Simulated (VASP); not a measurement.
# Na2Bi3 in VASP: single point with PBEsol

Aim: the single point of Na2Bi3 with PBEsol.

Program: VASP 6.6.1. These are calculated values, not measurements. Logs are shortened: lines on timing, memory, paths and dates and some standing lists are left out, and cuts for length are marked.

### 1 The cell of the first run

The cell holds a slab with vacuum, 5 atoms: a = 3.405 Å, b = 4.867 Å, c = 19.810 Å, α = 90.00°, β = 90.00°, γ = 90.00°.

### 2 Single point, PBEsol, non-collinear spin, zero start, spin-orbit coupling

Contents of INCAR:

```
PREC = Accurate ; ENCUT = 520
EDIFF = 1E-6 ; ISMEAR = -1
SIGMA = 0.05 ; LREAL = False
LASPH = True ; NELM = 150
ALGO = Normal ; ISIF = 2
LWAVE = False ; LCHARG = False
MAGMOM = 0 0 0 0 0 0 0 0 0 0 0 0 0 0 0 ; LORBIT = 11
LSORBIT = True ; GGA_COMPAT = False
LORBMOM = True ; GGA = PS
NBANDS = 74 ; KPAR = 4
```

Contents of KPOINTS:

```
regular mesh
0
Gamma
  12 8 1
```

Contents of POSCAR:

```
Na2Bi3
1.0
    3.4052036200      0.0000000000      0.0000000000
    0.0000000000      4.8671386200      0.0000000000
    0.0000000000      0.0000000000     19.8104072400
Bi Na
3 2
Direct
    1.0000000000      1.0000000000      0.6618144030
    1.0000000000      1.0000000000      0.5000000000
    1.0000000000      1.0000000000      0.3381855970
    0.5000000000      0.5000000000      0.5907030723
    0.5000000000      0.5000000000      0.4092969277
```

Potentials or basis: VASP PAW PBE potentials, release 64 (Bi_d, Na_pv).

Run with:

```console
> cat potpaw_PBE.64/Bi_d/POTCAR potpaw_PBE.64/Na_pv/POTCAR > POTCAR
> mpirun -np 4 vasp_ncl > vasp.out
```

OUTCAR:

```text
PREC = Accurate
   ENCUT = 520
   EDIFF = 1E-6
   ISMEAR = -1
   LREAL = False
   LASPH = True
   NELM = 150
   ISIF = 2
   LORBIT = 11
   LSORBIT = True
   GGA = PS

 ion  position               nearest neighbor table
   1  0.000  0.000  0.662-   2 3.21   4 3.29   4 3.29   4 3.29   4 3.29
   2  0.000  0.000  0.500-   1 3.21   3 3.21
   3  0.000  0.000  0.338-   2 3.21   5 3.29   5 3.29   5 3.29   5 3.29
   4  0.500  0.500  0.591-   1 3.29   1 3.29   1 3.29   1 3.29
   5  0.500  0.500  0.409-   3 3.29   3 3.29   3 3.29   3 3.29

  LATTYP: Found a simple orthorhombic cell.
 ALAT       =     3.4052036200
 B/A-ratio  =     1.4293238124
 C/A-ratio  =     5.8176865324

  Lattice vectors:

 A1 = (   3.4052036200,   0.0000000000,   0.0000000000)
 A2 = (   0.0000000000,   4.8671386200,   0.0000000000)
 A3 = (   0.0000000000,   0.0000000000,  19.8104072400)

Analysis of symmetry for initial positions (statically):
=====================================================================
 Subroutine PRICEL returns:
 Original cell was already a primitive cell.

 Routine SETGRP: Setting up the symmetry group for a
 simple orthorhombic supercell.

 Subroutine GETGRP returns: Found  8 space group operations
 (whereof  8 operations were pure point group operations)
 out of a pool of  8 trial point group operations.

The static configuration has the point symmetry D_2h.

Analysis of symmetry for dynamics (positions and initial velocities):
=====================================================================
 Subroutine PRICEL returns:
 Original cell was already a primitive cell.

 Routine SETGRP: Setting up the symmetry group for a
 simple orthorhombic supercell.

 Subroutine GETGRP returns: Found  8 space group operations
 (whereof  8 operations were pure point group operations)
 out of a pool of  8 trial point group operations.

The dynamic configuration has the point symmetry D_2h.

Analysis of structural, dynamic, and magnetic symmetry:
=====================================================================
 Subroutine PRICEL returns:
 Original cell was already a primitive cell.

 Routine SETGRP: Setting up the symmetry group for a
 simple orthorhombic supercell.

 Subroutine GETGRP returns: Found  8 space group operations
 (whereof  8 operations were pure point group operations)
 out of a pool of  8 trial point group operations.

The overall configuration has the point symmetry D_2h.

 Subroutine INISYM returns: Found  8 space group operations
 (whereof  8 operations are pure point group operations),
 and found     1 'primitive' translations

----------------------------------------------------------------------------------------

                                     Primitive cell

  volume of cell :     328.3297

  direct lattice vectors                    reciprocal lattice vectors
     3.405203620  0.000000000  0.000000000     0.293668195  0.000000000  0.000000000
     0.000000000  4.867138620  0.000000000     0.000000000  0.205459527  0.000000000
     0.000000000  0.000000000 19.810407240     0.000000000  0.000000000  0.050478518

  length of vectors
     3.405203620  4.867138620 19.810407240     0.293668195  0.205459527  0.050478518

  position of ions in fractional coordinates (direct lattice)
     0.000000000  0.000000000  0.661814403
     0.000000000  0.000000000  0.500000000
     0.000000000  0.000000000  0.338185597
     0.500000000  0.500000000  0.590703072
     0.500000000  0.500000000  0.409296928

  ion indices of the primitive-cell ions
   primitive index   ion index
                 1           1
                 2           2
                 3           3
                 4           4
                 5           5

----------------------------------------------------------------------------------------

 KPOINTS: regular mesh

[... 117 lines left out ...]

 E-fermi :  -0.1611     XC(G=0):  -4.8346

 val. band max:       -0.1702262133   @ k =   0.2500   0.1250   0.0000
 cond. band min:      -0.0868340996   @ k =   0.2500   0.0000   0.0000
 fundamental gap:      0.0833921137
 Fermi energy:        -0.1611255552

 k-point     1 :       0.0000    0.0000    0.0000
  band No.  band energies     occupation
      1     -24.3976      1.00000
      2     -24.3976      1.00000
      3     -24.3917      1.00000
      4     -24.3917      1.00000
      5     -24.2840      1.00000
      6     -24.2840      1.00000
[... 1765 lines left out ...]
     70       4.5861      0.00000
     71       5.1370      0.00000

 [... further k-points ...]

 [bands above 71 left out]

------------------------ aborting loop because EDIFF is reached ----------------------------------------

  FORCE on cell =-STRESS in cart. coord.  units (eV):
  Direction    XX          YY          ZZ          XY          YZ          ZX
  --------------------------------------------------------------------------------------
  -------------------------------------------------------------------------------------
  Total       -2.9748190      0.8882711      0.9468978     -0.0000000      0.0000000      0.0000000
  in kB      -14.5164668      4.3345690      4.6206544     -0.0000000      0.0000000      0.0000000
  external PRESSURE =      -1.8537478 kB  Pullay stress =       0.0000000 kB

 VOLUME and BASIS-vectors are now :
 -----------------------------------------------------------------------------
  energy-cutoff  :      520.00
  volume of cell :      328.33
      direct lattice vectors                 reciprocal lattice vectors
     3.405203620  0.000000000  0.000000000     0.293668195  0.000000000  0.000000000
     0.000000000  4.867138620  0.000000000     0.000000000  0.205459527  0.000000000
     0.000000000  0.000000000 19.810407240     0.000000000  0.000000000  0.050478518

 POSITION                                       TOTAL-FORCE (eV/Angst)
 -----------------------------------------------------------------------------------
      0.00000      0.00000     13.11081         0.000000      0.000000      0.134553
      0.00000      0.00000      9.90520         0.000000      0.000000      0.000000
      0.00000      0.00000      6.69959         0.000000      0.000000     -0.134553
      1.70260      2.43357     11.70207         0.000000      0.000000      0.041602
      1.70260      2.43357      8.10834         0.000000      0.000000     -0.041602
 -----------------------------------------------------------------------------------
    total drift:                               -0.000000      0.000000     -0.000000

  FREE ENERGIE OF THE ION-ELECTRON SYSTEM (eV)
  ---------------------------------------------------
  free  energy   TOTEN  =       -18.5146909218 eV

  energy  without entropy=      -18.4952990098  energy(sigma->0) =      -18.50499497

 orbital moment (x)

 # of ion     p       d       tot
 ----------------------------------------
  1         0.000   0.000   0.000
  2         0.000   0.000   0.000
  3         0.000   0.000   0.000
  4         0.000   0.000   0.000
  5         0.000   0.000   0.000
 ----------------------------------------
            0.000   0.000   0.000

 orbital moment (y)

 # of ion     p       d       tot
 ----------------------------------------
  1         0.000  -0.000  -0.000
  2         0.000   0.000   0.000
  3         0.000   0.000   0.000
  4         0.000   0.000   0.000
  5         0.000   0.000   0.000
 ----------------------------------------
            0.000  -0.000   0.000

 orbital moment (z)

 # of ion     p       d       tot
 ----------------------------------------
  1         0.000   0.000   0.000
  2         0.000   0.000   0.000
  3         0.000   0.000   0.000
  4        -0.000   0.000  -0.000
  5         0.000   0.000   0.000
 ----------------------------------------
            0.000   0.000   0.000

 Spin-Orbit-Coupling matrix elements

 Ion:    1  E_soc:     -1.9390293
 l=   1
     0.0000000    -0.2684275    -0.2538177
    -0.2684275     0.0000000    -0.2492228
    -0.2538177    -0.2492228     0.0000000
 l=   2
     0.0000000    -0.0132644     0.0000000    -0.0132982    -0.0529309
    -0.0132644     0.0000000    -0.0395897    -0.0131875    -0.0132784
     0.0000000    -0.0395897     0.0000000    -0.0394651     0.0000000
    -0.0132982    -0.0131875    -0.0394651     0.0000000    -0.0130326
    -0.0529309    -0.0132784     0.0000000    -0.0130326     0.0000000
 l=   3
     0.0000000     0.0000000     0.0000000     0.0000000     0.0000000     0.0000000     0.0000000
     0.0000000     0.0000000     0.0000000     0.0000000     0.0000000     0.0000000     0.0000000
     0.0000000     0.0000000     0.0000000     0.0000000     0.0000000     0.0000000     0.0000000
     0.0000000     0.0000000     0.0000000     0.0000000     0.0000000     0.0000000     0.0000000
[... 69 lines left out ...]
 l=   2
     0.0000000     0.0000000     0.0000000     0.0000000     0.0000000
     0.0000000     0.0000000     0.0000000     0.0000000     0.0000000
     0.0000000     0.0000000     0.0000000     0.0000000     0.0000000
     0.0000000     0.0000000     0.0000000     0.0000000     0.0000000
     0.0000000     0.0000000     0.0000000     0.0000000     0.0000000
 l=   3
     0.0000000     0.0000000     0.0000000     0.0000000     0.0000000     0.0000000     0.0000000
     0.0000000     0.0000000     0.0000000     0.0000000     0.0000000     0.0000000     0.0000000
     0.0000000     0.0000000     0.0000000     0.0000000     0.0000000     0.0000000     0.0000000
     0.0000000     0.0000000     0.0000000     0.0000000     0.0000000     0.0000000     0.0000000
     0.0000000     0.0000000     0.0000000     0.0000000     0.0000000     0.0000000     0.0000000
     0.0000000     0.0000000     0.0000000     0.0000000     0.0000000     0.0000000     0.0000000
     0.0000000     0.0000000     0.0000000     0.0000000     0.0000000     0.0000000     0.0000000

 total charge

# of ion       s       p       d       tot
------------------------------------------
    1        1.502   1.386   9.896  12.784
    2        1.503   1.415   9.906  12.824
    3        1.502   1.386   9.896  12.784
    4        0.070   5.988   0.000   6.058
    5        0.070   5.988   0.000   6.058
--------------------------------------------------
tot          4.649  16.163  29.698  50.509

 magnetization (x)

# of ion       s       p       d       tot
------------------------------------------
    1        0.000   0.000   0.000   0.000
    2        0.000   0.000   0.000   0.000
    3        0.000   0.000   0.000   0.000
    4        0.000   0.000   0.000   0.000
    5        0.000   0.000   0.000   0.000
--------------------------------------------------
tot          0.000   0.000   0.000   0.000

 magnetization (y)

# of ion       s       p       d       tot
------------------------------------------
    1        0.000   0.000   0.000   0.000
    2        0.000   0.000   0.000   0.000
    3        0.000   0.000   0.000   0.000
    4        0.000   0.000   0.000   0.000
    5        0.000   0.000   0.000   0.000
--------------------------------------------------
tot          0.000   0.000   0.000   0.000

 magnetization (z)

# of ion       s       p       d       tot
------------------------------------------
    1        0.000   0.000   0.000   0.000
    2        0.000  -0.000  -0.000  -0.000
    3        0.000   0.000  -0.000  -0.000
    4       -0.000   0.000   0.000  -0.000
    5       -0.000   0.000   0.000  -0.000
--------------------------------------------------
tot         -0.000  -0.000  -0.000  -0.000
```

Run time: 8.2 min. Hardware: 4 MPI ranks of Intel Xeon 6975P-C (Granite Rapids), shared host; peak memory 1.7 GiB.

Results:

| Item | Value |
| --- | --- |
| Free energy | -18.5147 eV |
| Largest force | 0.135 eV/Å |
| Net moment | 0.00 μB per cell |
| Valence electrons inside the program's atomic spheres | Bi 12.78, 12.82 (each value once); Na 6.06 |

Forces on the atoms (eV/Å):
```
Bi   0.000  0.000  0.135
Bi   0.000  0.000  0.000
Bi   0.000  0.000 -0.135
Na   0.000  0.000  0.042
Na   0.000  0.000 -0.042
```

Moments on the atoms (μB; x, y, z):
```
Bi  0.00 0.00 0.00
Bi  0.00 0.00 0.00
Bi  0.00 0.00 0.00
Na  0.00 0.00 0.00
Na  0.00 0.00 0.00
```

Caveat: there is no dipole correction, which matters where the two faces differ; the PAW data sets were made with another functional, which shifts forces and pressure a little.
